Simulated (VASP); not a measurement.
# SiH4 on the (0 0 1) face of PtSe2, part 2 of 6

Wanted: the adsorption energy and geometry of SiH4 on the (0 0 1) face of PtSe2. The molecule starts over a top site, tilted. The start is a cell from a database of measured crystal structures.

VASP 6.6.1, plane waves and PAW; the level of theory is named at each step.

So far. Step 2 (Surface relaxation): The run ended after 8 ionic steps, 0.237 eV below its first step, once the forces on the free atoms met EDIFFG = -0.03.

The database entry behind the starting cell has ideal inner coordinates that were not refined, so it need not match the best structure at ambient conditions.

## Step 3: Vacuum level and density of states

Level of this step: RPBE; plane waves and PAW (Se, Pt) (VASP).

A static run writes the electrostatic potential without exchange and correlation (LVHAR), which is flat in the vacuum and gives the level to count from. The dipole correction cancels the field that unlike faces would set up across the vacuum.

File INCAR:

```
SYSTEM = PtSe2
PREC = Normal
ENCUT = 300
EDIFF = 1E-06
NELM = 120
ISMEAR = 0
SIGMA = 0.05
LREAL = Auto
ALGO = Fast
GGA = RP
NBANDS = 72
LASPH = .TRUE.
LORBIT = 11
LWAVE = .FALSE.
LCHARG = .TRUE.
IDIPOL = 3
LDIPOL = .TRUE.
DIPOL = 0.5 0.5 0.406
LVHAR = .TRUE.
LVACPOTAV = .TRUE.
LELF = .TRUE.
NEDOS = 1500
```

File POSCAR:

```
PtSe2
1.0
    7.4480012092      0.0000000000      0.0000000000
   -3.7240006046      6.4501582546      0.0000000000
    0.0000000000      0.0000000000     22.8732000000
Se Pt
8 4
Direct
    0.3333333300      0.1666666700      0.3471311400
    0.3333333300      0.6666666700      0.3471311400
    0.8333333300      0.1666666700      0.3471311400
    0.8333333300      0.6666666700      0.3471311400
    0.1666666700      0.3333333300      0.4640927594
    0.1666666700      0.8333333300      0.4640927594
    0.6666666700      0.3333333300      0.4640927594
    0.6666666700      0.8333333300      0.4640927594
    0.0000000000      0.0000000000      0.4055777728
    0.0000000000      0.5000000000      0.4055777728
    0.5000000000      0.0000000000      0.4055777728
    0.5000000000      0.5000000000      0.4055777728
```

File KPOINTS:

```
Automatic mesh
0
Gamma
3 3 1
0 0 0
```

The projector-augmented-wave data sets are Se and Pt (PBE family, release 64).

Launch:

```sh
$ mpirun -np 4 vasp_std
```

Log:

```text
[banner, memory and clock lines left out]
running    4 mpi-ranks, on    1 nodes
 distrk:  each k-point on    4 cores,    1 groups
 distr:  one band on    1 cores,    4 groups

 POSCAR found type information on POSCAR SePt
 POSCAR found :  2 types and      12 ions
 [... a notice as in an earlier step ...]

 LDA part: xc-table for (Slater+PW92), standard interpolation
 POSCAR, INCAR and KPOINTS ok, starting setup
 FFT: planning ... GRIDC
 FFT: planning ... GRID_SOFT
 FFT: planning ... GRID
 WAVECAR not read
 entering main loop
       N       E                     dE             d eps       ncg     rms          rms(c)
DAV:   1     0.577211848198E+03    0.57721E+03   -0.21273E+04   432   0.585E+02
DAV:   2     0.256654668117E+02   -0.55155E+03   -0.50564E+03   664   0.150E+02
DAV:   3    -0.537359773843E+02   -0.79401E+02   -0.78216E+02   544   0.629E+01
DAV:   4    -0.554332982812E+02   -0.16973E+01   -0.16924E+01   536   0.107E+01
DAV:   5    -0.554635763437E+02   -0.30278E-01   -0.30271E-01   528   0.139E+00    0.235E+01
RMM:   6    -0.531352186220E+02    0.23284E+01   -0.15601E+01   459   0.105E+01    0.133E+01
RMM:   7    -0.525303189521E+02    0.60490E+00   -0.23809E+00   438   0.449E+00    0.630E+00
RMM:   8    -0.524083172656E+02    0.12200E+00   -0.23253E-01   497   0.162E+00    0.902E-01
RMM:   9    -0.524044415400E+02    0.38757E-02   -0.80441E-02   525   0.823E-01    0.351E-01
RMM:  10    -0.524045771071E+02   -0.13557E-03   -0.72557E-03   552   0.258E-01    0.251E-01
RMM:  11    -0.524051701700E+02   -0.59306E-03   -0.29210E-03   530   0.149E-01    0.174E-01
RMM:  12    -0.524049459097E+02    0.22426E-03   -0.85958E-04   538   0.844E-02    0.715E-02
RMM:  13    -0.524049942026E+02   -0.48293E-04   -0.24712E-04   561   0.432E-02    0.323E-02
RMM:  14    -0.524052969191E+02   -0.30272E-03   -0.11727E-04   540   0.260E-02    0.847E-03
RMM:  15    -0.524054851237E+02   -0.18820E-03   -0.50622E-05   548   0.155E-02    0.147E-02
RMM:  16    -0.524058017718E+02   -0.31665E-03   -0.57252E-05   566   0.158E-02    0.107E-02
RMM:  17    -0.524058371774E+02   -0.35406E-04   -0.69715E-06   495   0.567E-03    0.815E-03
RMM:  18    -0.524059071301E+02   -0.69953E-04   -0.50969E-06   467   0.524E-03    0.850E-03
RMM:  19    -0.524059203492E+02   -0.13219E-04   -0.12839E-06   425   0.235E-03    0.510E-03
RMM:  20    -0.524059311623E+02   -0.10813E-04   -0.37661E-07   404   0.150E-03    0.260E-03
RMM:  21    -0.524059346147E+02   -0.34524E-05   -0.11770E-07   317   0.798E-04    0.175E-03
RMM:  22    -0.524059362933E+02   -0.16786E-05   -0.94269E-08   352   0.950E-04    0.800E-04
RMM:  23    -0.524059363287E+02   -0.35416E-07   -0.44630E-09   227   0.415E-04
|                                                                             |
|           W    W    AA    RRRRR   N    N  II  N    N   GGGG   !!!           |
|           W    W   A  A   R    R  NN   N  II  NN   N  G    G  !!!           |
|           W    W  A    A  R    R  N N  N  II  N N  N  G       !!!           |
|           W WW W  AAAAAA  RRRRR   N  N N  II  N  N N  G  GGG   !            |
|           WW  WW  A    A  R   R   N   NN  II  N   NN  G    G                |
|           W    W  A    A  R    R  N    N  II  N    N   GGGG   !!!           |
|                                                                             |
|     Did not find any points to average over, which means that no vacuum     |
|     field-free region was found. Please increase the size of  your cell     |
|     in the dimension of the dipole correction to obtain accurate            |
|     workfunction values.                                                    |
|                                                                             |

   1 F= -.52405936E+02 E0= -.52405936E+02  d E =-.232925E-11
```

Wall time 15 s (4 MPI ranks of Intel Xeon 6975P-C (Granite Rapids), shared host); peak memory 0.75 GiB.

OUTCAR, selected parts (step 3):

```text
 Subroutine GETGRP returns: Found  6 space group operations
 (whereof  6 operations were pure point group operations)

The static configuration has the point symmetry C_3v.

 Found      3 irreducible k-points:

   k-points           NKPTS =      3   k-points in BZ     NKDIM =      3   number of bands    NBANDS=     72

   NELECT =      88.0000    total number of electrons

 dipolmoment           0.000000      0.000000     -0.000014 electrons x Angstroem

 E-fermi :  -2.8904

 k-point     1 :       0.0000    0.0000    0.0000
  band No.  band energies     occupation
    ...
     40      -4.5694      2.00000
     41      -4.4335      2.00000
     42      -3.7674      2.00000
     43      -3.1234      2.00000
     44      -3.1233      2.00000
     45      -0.7667      0.00000
     46      -0.7667      0.00000
     47      -0.7667      0.00000
     48      -0.4944      0.00000
     49      -0.4944      0.00000
    ...

 k-point     2 :       0.3333    0.0000    0.0000
  band No.  band energies     occupation
    ...
     40      -3.7686      2.00000
     41      -3.7364      2.00000
     42      -3.4080      2.00000
     43      -3.3271      2.00000
     44      -3.1889      2.00000
     45      -1.5000      0.00000
     46      -1.3752      0.00000
     47      -1.3752      0.00000
     48      -1.3570      0.00000
     49      -0.8844      0.00000
    ...

  Total        3.7314917      3.7314917     -0.2885214      0.0000000      0.0000000     -0.0000000
  in kB        5.4407156      5.4407156     -0.4206797      0.0000000      0.0000000     -0.0000000
  external PRESSURE =       3.4869172 kB  Pullay stress =       0.0000000 kB

 POSITION                                       TOTAL-FORCE (eV/Angst)
 -----------------------------------------------------------------------------------
      1.86200      1.07503      7.94000        -0.000000     -0.000000      0.004000
     -0.00000      4.30011      7.94000         0.000000     -0.000000      0.004000
      5.58600      1.07503      7.94000         0.000000     -0.000000      0.004000
      3.72400      4.30011      7.94000         0.000000     -0.000000      0.004000
      0.00000      2.15005     10.61529         0.000000      0.000000     -0.000726
     -1.86200      5.37513     10.61529        -0.000000      0.000000     -0.000726
      3.72400      2.15005     10.61529         0.000000      0.000000     -0.000726
      1.86200      5.37513     10.61529        -0.000000      0.000000     -0.000726
      0.00000      0.00000      9.27686        -0.000000     -0.000000     -0.003274
     -1.86200      3.22508      9.27686        -0.000000     -0.000000     -0.003274
      3.72400      0.00000      9.27686        -0.000000     -0.000000     -0.003274
      1.86200      3.22508      9.27686        -0.000000     -0.000000     -0.003274
 -----------------------------------------------------------------------------------
    total drift:                               -0.000000      0.000002     -0.095853

  FREE ENERGIE OF THE ION-ELECTRON SYSTEM (eV)
  ---------------------------------------------------
  free  energy   TOTEN  =       -52.4059363287 eV

  energy  without entropy=      -52.4059363287  energy(sigma->0) =      -52.40593633

 vacuum level on the upper side and lower side of the slab         2.456         2.456

 total charge
# of ion       s       p       d       tot
------------------------------------------
    1        1.476   2.247   0.054   3.776
    2        1.476   2.247   0.054   3.776
    3        1.476   2.247   0.054   3.776
    4        1.476   2.247   0.054   3.776
    5        1.476   2.247   0.054   3.776
    6        1.476   2.247   0.054   3.776
    7        1.476   2.247   0.054   3.776
    8        1.476   2.247   0.054   3.776
    9        0.670   0.681   7.972   9.323
   10        0.670   0.681   7.972   9.323
   11        0.670   0.681   7.972   9.323
   12        0.670   0.681   7.972   9.323
--------------------------------------------------
tot         14.483  20.698  32.316  67.497

[... 5 parts as in an earlier step ...]

[... 3 further parts left out ...]
```

Numbers from this step:

- electronic cycles: 23
- Fermi energy: -2.890 eV
- dipole moment: 0, 0, -1.40e-5 e·Å
- vacuum levels: 2.456, 2.456 eV
- ionisation potentials of the upper and lower face: 5.579, 5.579 eV
- electron affinities of the upper and lower face: 3.956, 3.956 eV
- gap on the k-mesh: 1.623 eV

The density of states has structure finer than the step of the table below, so its rows give means over 1 eV, whole bins alone (the curve runs from -12.0 to 9.5 eV). Peaks (eV: height): total -4.8: 51.8, -1.4: 39.7, -0.7: 40.9, 1.7: 44.1; Se s -3.4: 0.843, 1.8: 1.05, 6.3: 0.880, 7.0: 0.929; Se p -1.4: 13.2, -0.7: 14.0, -0.1: 11.9, 1.7: 13.8; Se d 5.5: 1.74, 6.3: 1.78, 7.0: 1.59, 8.1: 2.14; Pt s -5.6: 3.29, 5.0: 2.53, 5.5: 5.39, 6.3: 4.92.

Means over bins of 0.082 eV. The density of states by energy, zero at the valence-band top; means over each step; values in states/eV/cell:

```tsv
energy (eV)	total	Se s	Se p	Se d	Pt s	Pt p	Pt d
-7	0	0	0	0	0	0	0
-6	2.64	0.0384	0.685	0.0163	0.496	0.0103	0.508
-5	16.0	0.204	3.64	0.124	0.643	0.242	7.31
-4	11.7	0.226	2.64	0.0779	0.375	0.342	5.04
-3	9.11	0.128	1.40	0.0698	0.114	0.186	5.56
-2	13.0	0.185	1.93	0.0812	0.578	0.354	7.72
-1	13.7	0.103	4.71	0.0424	0.0465	0.914	4.28
0	5.81	0.00417	2.87	0.0137	2.0e-4	0.325	0.827
1	0.0483	0.00205	0.0133	7.5e-4	0	0.00100	0.0160
2	12.8	0.304	4.22	0.169	0.0193	0.0644	4.29
3	3.11	2.3e-4	1.37	0.0436	3.9e-5	0.00590	0.939
4	0.197	0.0229	6.7e-4	0	0.0168	0	9.4e-4
5	5.61	0.145	0.444	0.267	0.793	0.105	0.102
6	12.0	0.279	0.986	0.531	1.24	0.405	0.187
7	12.6	0.247	0.444	0.390	0.178	0.404	0.114
8	9.54	0.137	0.417	0.506	0.0740	0.568	0.143
9	0.0388	1.2e-4	9.0e-4	0.00467	8.3e-6	0.00797	3.5e-5
```

Zero at the Fermi level. Planar average of the electrostatic potential against height:

```tsv
height (Å)	planar average of the electrostatic potential (eV)
0	5.35
1	5.35
2	5.35
3	5.35
4	5.35
5	5.34
6	5.19
7	2.72
8	-7.46
9	-10.2
10	-8.16
11	-5.34
12	4.58
13	5.30
14	5.34
15	5.35
16	5.35
17	5.35
18	5.35
19	5.35
20	5.35
21	5.35
22	5.35
```

Density of states in the PAW spheres, an atom over height of the layer and energy from the Fermi level.

Values in states/eV, 22 rows by 3 columns, each cell a mean:
```
0.00 0.00 0.00
0.03 0.01 0.03
0.86 0.69 0.86
0.57 1.18 0.57
0.49 1.02 0.49
0.45 0.99 0.45
0.27 0.71 0.27
0.44 4.01 0.44
0.07 1.19 0.07
0.08 1.43 0.08
0.36 2.00 0.36
0.54 2.16 0.54
0.29 1.16 0.29
0.49 1.88 0.49
0.67 2.99 0.67
0.28 0.89 0.28
0.20 0.53 0.19
0.05 0.15 0.05
0.00 0.00 0.00
0.00 0.00 0.00
0.00 0.00 0.00
0.00 0.00 0.00
```
Columns: height of the layer (Å) from 7.9 to 10.6; rows upwards: energy from the Fermi level (eV) from -7.9 to 0.5.

Electrostatic potential energy in the ca plane at fractional y = 0.000, with atoms of Pt within 0.2 Å of it. With pseudopotentials it is smooth inside the atoms' cores, unlike the true potential.

Ten even steps from '0' (-39 eV) to '9' (2 eV), each cell a mean:
```
99999999999999999820000699999999999999999999
99999999999999999861003899999999999999999999
99999999999999999887567899999999999999999999
99999999999999988888888888999999999999999999
99999999999999988889998878999999999999999999
99999999999999988889998888999999999999999999
99999999999999998888888889999999999999999999
99999999999999999874236899999999999999999999
99999999999999999840001799999999999999999999
99999999999999999810000599999999999999999999
99999999999999999820000699999999999999999999
99999999999999999861003899999999999999999999
99999999999999999887567899999999999999999999
99999999999999988888888888999999999999999999
99999999999999988889998878999999999999999999
99999999999999988889998888999999999999999999
99999999999999998888888889999999999999999999
99999999999999999874236899999999999999999999
99999999999999999840001799999999999999999999
99999999999999999810000599999999999999999999
```
Columns run along c (16.0 Å, from fractional 0.09 to 0.78 of the cell; values clipped at the 3rd and 97th percentile), rows up along a (7.4 Å). Atoms in or near the plane, at fractional coordinates: Pt at (0.41, 0.00), Pt at (0.41, 0.50).

ELF in the ca plane at fractional y = 0.000, with atoms of Pt within 0.2 Å of it. It is the smooth field of the valence electrons, not physical close to the nuclei.

Ten even steps from '0' (0.00) to '9' (0.73), each cell a mean:
```
00000000000000000001343000442100000000000000
00000000000000000012344223443210000000000000
00000000000000001345664444566542100300000000
00000000000000014688886334688876310120000000
00000000000110125899986323689997421130000000
00000000000001124789986323689986310010000000
00000000000000012467775434577754210200000000
00000000000001000123444444444321000000000000
00000000000000000001343101442100000000000000
00000000000000000001353000452100000100000000
00000000000000000001343000442100000000000000
00000000000000000012344223443210000000000000
00000000000000001345664444566542100300000000
00000000000000014688886334688876310120000000
00000000000110125899986323689997421130000000
00000000000001124789986323689986310010000000
00000000000000012467775434577754210200000000
00000000000001000123444444444321000000000000
00000000000000000001343101442100000000000000
00000000000000000001353000452100000100000000
```
Columns run along c (16.0 Å, from fractional 0.03 to 0.73 of the cell), rows up along a (7.4 Å). Atoms in or near the plane, at fractional coordinates: Pt at (0.41, 0.00), Pt at (0.41, 0.50).

Valence density in the ca plane at fractional y = 0.000, with atoms of Pt within 0.2 Å of it. It is the smooth field of the valence electrons, not physical close to the nuclei.

Ten steps, logarithmic in the rise over the least value, from '0' (0.0 e/Å³) to '9' (3.4 e/Å³), each cell a mean:
```
00000000000000000012468999753210000000000000
00000000000000000112457887643210000000000000
00000000000000000123455666544321000000000000
00000000000000001234454444454421000000000000
00000000000000001234554434455432000000000000
00000000000000001234554444454431000000000000
00000000000000001134455555544321000000000000
00000000000000000123456777543211000000000000
00000000000000000012457898753210000000000000
00000000000000000012468999853110000000000000
00000000000000000012468999753210000000000000
00000000000000000112457887643210000000000000
00000000000000000123455666544321000000000000
00000000000000001234454444454421000000000000
00000000000000001234554434455432000000000000
00000000000000001234554444454431000000000000
00000000000000001134455555544321000000000000
00000000000000000123456777543211000000000000
00000000000000000012457898753210000000000000
00000000000000000012468999853110000000000000
```
Columns run along c (16.0 Å, from fractional 0.03 to 0.73 of the cell), rows up along a (7.4 Å). Atoms in or near the plane, at fractional coordinates: Pt at (0.41, 0.00), Pt at (0.41, 0.50).

The map of layer states is cut here 0.5 eV above the Fermi level, so it leaves out the states above that.

The vacuum level lies 5.58 eV above the highest filled level at the upper face; both faces agree, as the slab has next to no dipole.

The program found no field-free point at its default tolerance, but its printed level agrees with the flat part of the planar average.

[end of part 2 of 6]

[Lines on the potential files, build, host, timing and source positions are cut from VASP's logs without a mark.]

[Logs are printed without paths, hosts, clocks, repeated set-up lines and the standing remarks that a program may print on its own settings, such as how far it seeks lower states.]

[Hosts, paths, dates, database ids (printed as entryN), source tags and the programs' standing remarks are cut or masked in the printed files.]

[Runs that stopped without an error message from VASP are left out.]

[In band tables of VASP the shares of atoms and orbitals are scaled to a sum of 1 inside the atoms' spheres.]
